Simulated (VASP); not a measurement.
# NiSe (Sederholmite): input slips in a relaxation and what they do, part 2 of 2

Some relaxations of NiSe (Sederholmite) get a fault in the input on purpose. Which of them show, and how? The starting structure is a measured crystal structure from the Crystallography Open Database. The first relaxation on each setting starts from this cell expanded by 3 % in volume.

VASP 6.6.1.

Results so far: reference 14.73 Å³ an atom; a leftover external pressure of 100 kbar 13.85 Å³ an atom.

## 4. Relaxation with only the volume free (ISIF = 7)

Level of this step: PBEsol, spin-polarised from an antiferromagnetic start; plane waves and PAW (Se, Ni) (VASP).

A slip made on purpose: only the volume free (ISIF = 7). Against step 2 the input has ISIF = 7 (also changed: NELM).

The input, INCAR:

```
SYSTEM = NiSe
PREC = Accurate
ENCUT = 450
EDIFF = 1E-06
NELM = 60
ISMEAR = 0
SIGMA = 0.05
LREAL = .FALSE.
ALGO = Normal
GGA = PS
NBANDS = 24
ISPIN = 2
MAGMOM = 0 0 1 -1
LASPH = .TRUE.
LMAXMIX = 4
LORBIT = 11
LWAVE = .FALSE.
LCHARG = .FALSE.
KPAR = 8
IBRION = 2
NSW = 50
ISIF = 7
EDIFFG = -0.006
```

The input, POSCAR:

```
NiSe
1.0
    3.6975528527      0.0000000000      0.0000000000
   -1.8487764264      3.2021747023      0.0000000000
    0.0000000000      0.0000000000      5.4092351323
Se Ni
2 2
Direct
    0.6666666667      0.3333333333      0.7500000000
    0.3333333333      0.6666666667      0.2500000000
    0.0000000000      0.0000000000      0.5000000000
    0.0000000000      0.0000000000      0.0000000000
```

The input, KPOINTS:

```
Automatic mesh
0
Gamma
12 12 6
0 0 0
```

Potentials, in the order of the species: Se and Ni (PBE family, release 64).

Command:

```bash
$ mpirun -np 8 vasp_std
```

The log of the run:

```text
[... set-up lines as in an earlier step ...]
 entering main loop
       N       E                     dE             d eps       ncg     rms          rms(c)
[... 18 cycles as in an earlier step ...]
   1 F= -.20989167E+02 E0= -.20986994E+02  d E =-.209892E+02  mag=    -0.0000
[...]
N       E                     dE             d eps       ncg     rms          rms(c)
DAV:   1    -0.292661785692E+02   -0.82770E+01   -0.84716E+01  8128   0.126E+02    0.265E+01
DAV:   2    -0.338679463319E+02   -0.46018E+01   -0.88350E+01  8128   0.175E+02    0.299E+01
DAV:   3    -0.211041877508E+02    0.12764E+02   -0.28756E+01  8512   0.119E+02    0.432E+00
DAV:   4    -0.212033864447E+02   -0.99199E-01   -0.42638E+00  9488   0.165E+01    0.429E+00
[...]
DAV:  10    -0.210626234952E+02    0.13155E-05   -0.43328E-06  7704   0.167E-02    0.316E-02
DAV:  11    -0.210626175862E+02    0.59091E-05   -0.72899E-06  7768   0.511E-02    0.686E-03
DAV:  12    -0.210626169852E+02    0.60099E-06   -0.10288E-06  3976   0.134E-02
   2 F= -.21062617E+02 E0= -.21059981E+02  d E =-.734502E-01  mag=    -0.0000
 trial-energy change:   -0.073450  1 .order   -0.044543   -0.484505    0.395420
 step:   0.5980(harm=  0.5506)  dis= 0.00000  next Energy=   -21.140217 (dE=-0.151E+00)
[...]
N       E                     dE             d eps       ncg     rms          rms(c)
DAV:   1    -0.224355869567E+02   -0.13730E+01   -0.14254E+01  7592   0.553E+01    0.101E+01
DAV:   2    -0.233063081644E+02   -0.87072E+00   -0.15139E+01  8440   0.776E+01    0.109E+01
DAV:   3    -0.211996262351E+02    0.21067E+01   -0.49310E+00  8232   0.422E+01    0.235E+00
DAV:   4    -0.211503980048E+02    0.49228E-01   -0.28968E-01  7440   0.442E+00    0.873E-01
DAV:   5    -0.211431547192E+02    0.72433E-02   -0.79387E-03 10928   0.151E+00    0.334E-01
DAV:   6    -0.211422327840E+02    0.92194E-03   -0.23548E-03  7656   0.431E-01    0.774E-02
DAV:   7    -0.211422329800E+02   -0.19605E-06   -0.10978E-04 10376   0.122E-01    0.444E-02
DAV:   8    -0.211422401566E+02   -0.71766E-05   -0.20425E-05  8712   0.589E-02    0.629E-03
DAV:   9    -0.211422395797E+02    0.57686E-06   -0.12428E-06  5424   0.100E-02
   3 F= -.21142240E+02 E0= -.21139747E+02  d E =-.153073E+00  mag=     0.0000
[...]
reached required accuracy - stopping structural energy minimisation
```

Run time: 80 s. Hardware: 8 MPI ranks of AMD EPYC 9R14 (Zen 4), shared host; peak memory 2.5 GiB.

From OUTCAR (step 4):

```text
  Total        0.4960181      0.4960181     -1.0432411     -0.0000000     -0.0000000      0.0000000
  in kB       13.4450087     13.4450087    -28.2779693     -0.0000000     -0.0000000      0.0000000
  external PRESSURE =      -0.4626506 kB  Pullay stress =       0.0000000 kB

 POSITION                                       TOTAL-FORCE (eV/Angst)
 -----------------------------------------------------------------------------------
      1.79998      1.03922      3.94985        -0.000000      0.000000      0.000000
     -0.00000      2.07844      1.31662         0.000000     -0.000000      0.000000
      0.00000      0.00000      2.63324        -0.000000     -0.000000      0.000000
      0.00000      0.00000      0.00000        -0.000000     -0.000000      0.000000
 -----------------------------------------------------------------------------------
    total drift:                               -0.000000      0.000000     -0.000000

  FREE ENERGIE OF THE ION-ELECTRON SYSTEM (eV)
  ---------------------------------------------------
  free  energy   TOTEN  =       -21.1422395797 eV

  energy  without entropy=      -21.1372543789  energy(sigma->0) =      -21.13974698

[... 3 parts as in an earlier step ...]

[... 2 further parts left out ...]
[key lines of the parts left out:]
E-fermi :   7.8178
```

With only the volume free (ISIF = 7) the cell ends at 14.777 Å³ an atom, +0.31 % from the reference, a by -1.3 % and c by +3.1 %.

## 5. Relaxation with a cutoff far too low

A slip made on purpose: a cutoff far too low. Against step 2 the input has PREC = Normal and ENCUT = 150 (also changed: NELM).

Changes to INCAR since step 4:

```diff
@@ -1,4 +1,4 @@
 SYSTEM = NiSe
-PREC = Accurate
-ENCUT = 450
+PREC = Normal
+ENCUT = 150
 EDIFF = 1E-06
@@ -21,3 +21,3 @@
 NSW = 50
-ISIF = 7
+ISIF = 3
 EDIFFG = -0.006
```

POSCAR is that of step 4.

KPOINTS is that of step 4.

Command:

```bash
$ mpirun -np 8 vasp_std
```

The log of the run:

```text
[... set-up lines as in an earlier step ...]
 entering main loop
       N       E                     dE             d eps       ncg     rms          rms(c)
DAV:   1     0.663460237694E+02    0.66346E+02   -0.67054E+03  7680   0.461E+02
DAV:   2    -0.158805129859E+02   -0.82227E+02   -0.76517E+02  8904   0.136E+02
DAV:   3    -0.183829798515E+02   -0.25025E+01   -0.24902E+01  8424   0.251E+01
DAV:   4    -0.183924008826E+02   -0.94210E-02   -0.94193E-02  8528   0.166E+00
[...]
DAV:  15    -0.982036719634E+01    0.28873E-04   -0.81300E-05  8448   0.810E-02    0.455E-02
DAV:  16    -0.982036379020E+01    0.34061E-05   -0.10901E-05  8024   0.172E-02    0.443E-02
DAV:  17    -0.982036291140E+01    0.87880E-06   -0.17130E-07  3976   0.495E-03
   1 F= -.98203629E+01 E0= -.98190281E+01  d E =-.982036E+01  mag=    -0.0000
[...]
-----------------------------------------------------------------------------
|                                                                             |
|     EEEEEEE  RRRRRR   RRRRRR   OOOOOOO  RRRRRR      ###     ###     ###     |
[...]
|     E        R    R   R    R   O     O  R    R      ###     ###     ###     |
|     EEEEEEE  R     R  R     R  OOOOOOO  R     R     ###     ###     ###     |
|                                                                             |
|     Orbital orthonormalization failed in the inversion of matrix            |
|     LAPACK: Routine ZPOTRF failed! kpoint: 1 spin: 1                        |
|                                                                             |
|     Possible solutions for this issue are:                                  |
|     - Please check whether the atoms are too close to each other.           |
|     - Decreasing POTIM might help during relaxations or MDs.                |
|     - Deleting CHGCAR or WAVECAR if incompatible with the structure.        |
|     - Try calculating without symmetrizing (ISYM = 0 or ISYM = -1).         |
|     - As last resort: using a different PAW for some of the atoms.          |
|                                                                             |
|       ---->  I REFUSE TO CONTINUE WITH THIS SICK JOB ... BYE!!! <----       |
|                                                                             |
 -----------------------------------------------------------------------------

1
1
1
1
1
1
1
1
```

Run time: 11 s. Hardware: 8 MPI ranks.

VASP stopped with this message: “Orbital orthonormalization failed in the inversion of matrix LAPACK: Routine ZPOTRF failed! kpoint: 1 spin: 1”.

## 6. Relaxation with the cell held fixed (ISIF = 2)

A slip made on purpose: the cell held fixed (ISIF = 2). Against step 2 the input has ISIF = 2 (also changed: NELM).

Changes to INCAR since step 5:

```diff
@@ -1,4 +1,4 @@
 SYSTEM = NiSe
-PREC = Normal
-ENCUT = 150
+PREC = Accurate
+ENCUT = 450
 EDIFF = 1E-06
@@ -21,3 +21,3 @@
 NSW = 50
-ISIF = 3
+ISIF = 2
 EDIFFG = -0.006
```

POSCAR is that of step 5.

KPOINTS is that of step 5.

Command:

```bash
$ mpirun -np 8 vasp_std
```

The log of the run:

```text
[... set-up lines as in an earlier step ...]
 entering main loop
       N       E                     dE             d eps       ncg     rms          rms(c)
[... 18 cycles as in an earlier step ...]
   1 F= -.20989167E+02 E0= -.20986994E+02  d E =-.209892E+02  mag=    -0.0000
[...]
reached required accuracy - stopping structural energy minimisation
```

It took 37 s on 8 MPI ranks; peak memory 2.4 GiB.

Parts of OUTCAR (step 6):

```text
  Total       -3.2502473     -3.2502473     -4.4775328      0.0000000      0.0000000      0.0000000
  in kB      -81.3077073    -81.3077073   -112.0092998      0.0000000      0.0000000      0.0000000
  external PRESSURE =     -91.5415715 kB  Pullay stress =       0.0000000 kB

 POSITION                                       TOTAL-FORCE (eV/Angst)
 -----------------------------------------------------------------------------------
      1.84878      1.06739      4.05693         0.000000     -0.000000      0.000000
     -0.00000      2.13478      1.35231        -0.000000      0.000000      0.000000
      0.00000      0.00000      2.70462         0.000000      0.000000      0.000000
      0.00000      0.00000      0.00000        -0.000000      0.000000      0.000000
 -----------------------------------------------------------------------------------
    total drift:                               -0.000000      0.000000     -0.000000

  FREE ENERGIE OF THE ION-ELECTRON SYSTEM (eV)
  ---------------------------------------------------
  free  energy   TOTEN  =       -20.9891667680 eV

  energy  without entropy=      -20.9848205417  energy(sigma->0) =      -20.98699365

[... 3 parts as in an earlier step ...]

[... 2 further parts left out ...]
[key lines of the parts left out:]
E-fermi :   6.7214
```

With the cell held fixed (ISIF = 2) the cell ends at 16.012 Å³ an atom, +8.69 % from the reference, a by +1.3 % and c by +5.8 %.

## 7. Relaxation with spin polarisation switched off

A slip made on purpose: spin polarisation switched off. Against step 2 the input has no ISPIN and no MAGMOM (also changed: NBANDS and LMAXMIX). This run starts from the cell of an earlier relaxation, which isn't shown; the restart sets up the plane waves anew.

The input, INCAR:

```
SYSTEM = NiSe
PREC = Accurate
ENCUT = 450
EDIFF = 1E-06
NELM = 100
ISMEAR = 0
SIGMA = 0.05
LREAL = .FALSE.
ALGO = Normal
GGA = PS
NBANDS = 22
LASPH = .TRUE.
LORBIT = 11
LWAVE = .FALSE.
LCHARG = .FALSE.
KPAR = 8
IBRION = 2
NSW = 50
ISIF = 3
EDIFFG = -0.006
```

The input, POSCAR:

```
NiSe
1.0
    3.6493682883      0.0000000000      0.0000000000
   -1.8246841442      3.1604456454      0.0000000000
    0.0000000000      0.0000000000      5.1116929597
Se Ni
2 2
Direct
    0.6666666667      0.3333333333      0.7500000000
    0.3333333333      0.6666666667      0.2500000000
    0.0000000000      0.0000000000      0.5000000000
    0.0000000000      0.0000000000      0.0000000000
```

KPOINTS is that of step 6.

Command:

```bash
$ mpirun -np 8 vasp_std
```

The log of the run:

```text
[... set-up lines as in an earlier step ...]
 entering main loop
       N       E                     dE             d eps       ncg     rms          rms(c)
DAV:   1     0.196903594492E+03    0.19690E+03   -0.13087E+04  3352   0.146E+03
DAV:   2    -0.700046499523E+01   -0.20390E+03   -0.19348E+03  3380   0.313E+02
DAV:   3    -0.223643557288E+02   -0.15364E+02   -0.14650E+02  4096   0.976E+01
DAV:   4    -0.227759965012E+02   -0.41164E+00   -0.41045E+00  3796   0.162E+01
[...]
DAV:  13    -0.211639161226E+02    0.98742E-05   -0.12041E-05  4170   0.613E-02    0.161E-02
DAV:  14    -0.211639140190E+02    0.21036E-05   -0.67385E-06  4834   0.224E-02    0.321E-03
DAV:  15    -0.211639138913E+02    0.12769E-06   -0.52168E-07  1948   0.930E-03
   1 F= -.21163914E+02 E0= -.21161215E+02  d E =-.211639E+02
[...]
N       E                     dE             d eps       ncg     rms          rms(c)
DAV:   1    -0.211642720190E+02   -0.35800E-03   -0.46739E-03  3620   0.962E-01    0.166E-01
DAV:   2    -0.211645272391E+02   -0.25522E-03   -0.42468E-03  3668   0.130E+00    0.190E-01
DAV:   3    -0.211639381351E+02    0.58910E-03   -0.15665E-03  3732   0.849E-01    0.365E-02
DAV:   4    -0.211639218382E+02    0.16297E-04   -0.11269E-04  3586   0.761E-02    0.135E-02
DAV:   5    -0.211639195983E+02    0.22399E-05   -0.54581E-06  3944   0.428E-02    0.470E-03
DAV:   6    -0.211639193752E+02    0.22316E-06   -0.16306E-06  1936   0.112E-02
   2 F= -.21163919E+02 E0= -.21161221E+02  d E =-.548392E-05
 trial-energy change:   -0.000005  1 .order   -0.000013   -0.000032    0.000006
 step:   0.5492(harm=  0.8453)  dis= 0.00000  next Energy=   -21.163921 (dE=-0.748E-05)
 reached required accuracy - stopping structural energy minimisation
```

Elapsed: 19 s, on 8 MPI ranks; peak memory 1.7 GiB.

From OUTCAR (step 7):

```text
  Total        0.0194716      0.0194716     -0.0010208     -0.0000000      0.0000000      0.0000000
  in kB        0.5296322      0.5296322     -0.0277650     -0.0000000      0.0000000      0.0000000
  external PRESSURE =       0.3438332 kB  Pullay stress =       0.0000000 kB

 POSITION                                       TOTAL-FORCE (eV/Angst)
 -----------------------------------------------------------------------------------
      1.82438      1.05331      3.83157         0.000000      0.000000      0.000000
     -0.00000      2.10662      1.27719        -0.000000     -0.000000      0.000000
      3.64877      0.00000      2.55438         0.000000     -0.000000      0.000000
      3.64877      0.00000      0.00000         0.000000     -0.000000      0.000000
 -----------------------------------------------------------------------------------
    total drift:                               -0.000000      0.000000     -0.000000

  FREE ENERGIE OF THE ION-ELECTRON SYSTEM (eV)
  ---------------------------------------------------
  free  energy   TOTEN  =       -21.1639193752 eV

  energy  without entropy=      -21.1585225660  energy(sigma->0) =      -21.16122097

[... 1 part as in an earlier step ...]

[... 3 further parts left out ...]
[key lines of the parts left out:]
E-fermi :   7.8489
```

With spin polarisation switched off the cell ends at 14.726 Å³ an atom, -0.04 % from the reference.

## 8. All runs side by side

```
                                     run            ended  volume (Å³/atom)  change (%)  pressure left (GPa)  core minutes
                               reference        converged            14.732           -                 0.03          25.7
a leftover external pressure of 100 kbar        converged            13.846       -6.01                10.06          21.9
         only the volume free (ISIF = 7)        converged            14.777        0.31                -0.05          10.7
                    a cutoff far too low  stopped by VASP                 -           -                    -          1.52
          the cell held fixed (ISIF = 2)        converged            16.012        8.69                -9.15          4.93
          spin polarisation switched off        converged            14.726       -0.04                 0.03          11.8
```

Core minutes are wall time times ranks, summed over the relaxations behind a row (those for a bulk modulus apart), on shared hosts.

## 9. Outcome

```json
{"volume of the reference": "14.73 Å³/atom", "volume against the reference, a leftover external pressure of 100 kbar": "-6.01 %", "volume against the reference, only the volume free (ISIF = 7)": "+0.31 %", "volume against the reference, the cell held fixed (ISIF = 2)": "+8.69 %", "volume against the reference, spin polarisation switched off": "-0.04 %", "run with a cutoff far too low": "stopped by VASP"}
```

VASP stopped by itself in the run with a cutoff far too low. Finished, but with signs in the output that stand out against the reference: a leftover external pressure of 100 kbar, with the volume changed by -6.0 % (signs: the Pulay stress that OUTCAR prints, which here is the typed pressure); only the volume free (ISIF = 7), with the volume changed by +0.3 %, a by -1.3 % and c by +3.1 % (signs: a stress of up to 2.8 GPa); the cell held fixed (ISIF = 2), with the volume kept at the input's, +8.7 % from the reference, a by +1.3 % and c by +5.8 % (signs: a stress of up to 11.2 GPa). Little came of spin polarisation switched off in this material. The reference holds hardly any moment itself, so leaving spin out changes little against it; other magnetic starts weren't tried. The reference was restarted once and some of the runs with a slip weren't, so their cells may not have settled fully. Further runs on this material are not shown.

[Lines on the potential files, build, host, timing and source positions are cut from VASP's logs without a mark.]

[Logs are printed without paths, hosts, clocks, repeated set-up lines and the standing remarks that a program may print on its own settings, such as how far it seeks lower states.]

[Hosts, paths, dates, database ids (printed as entryN), source tags and the programs' standing remarks are cut or masked in the printed files.]
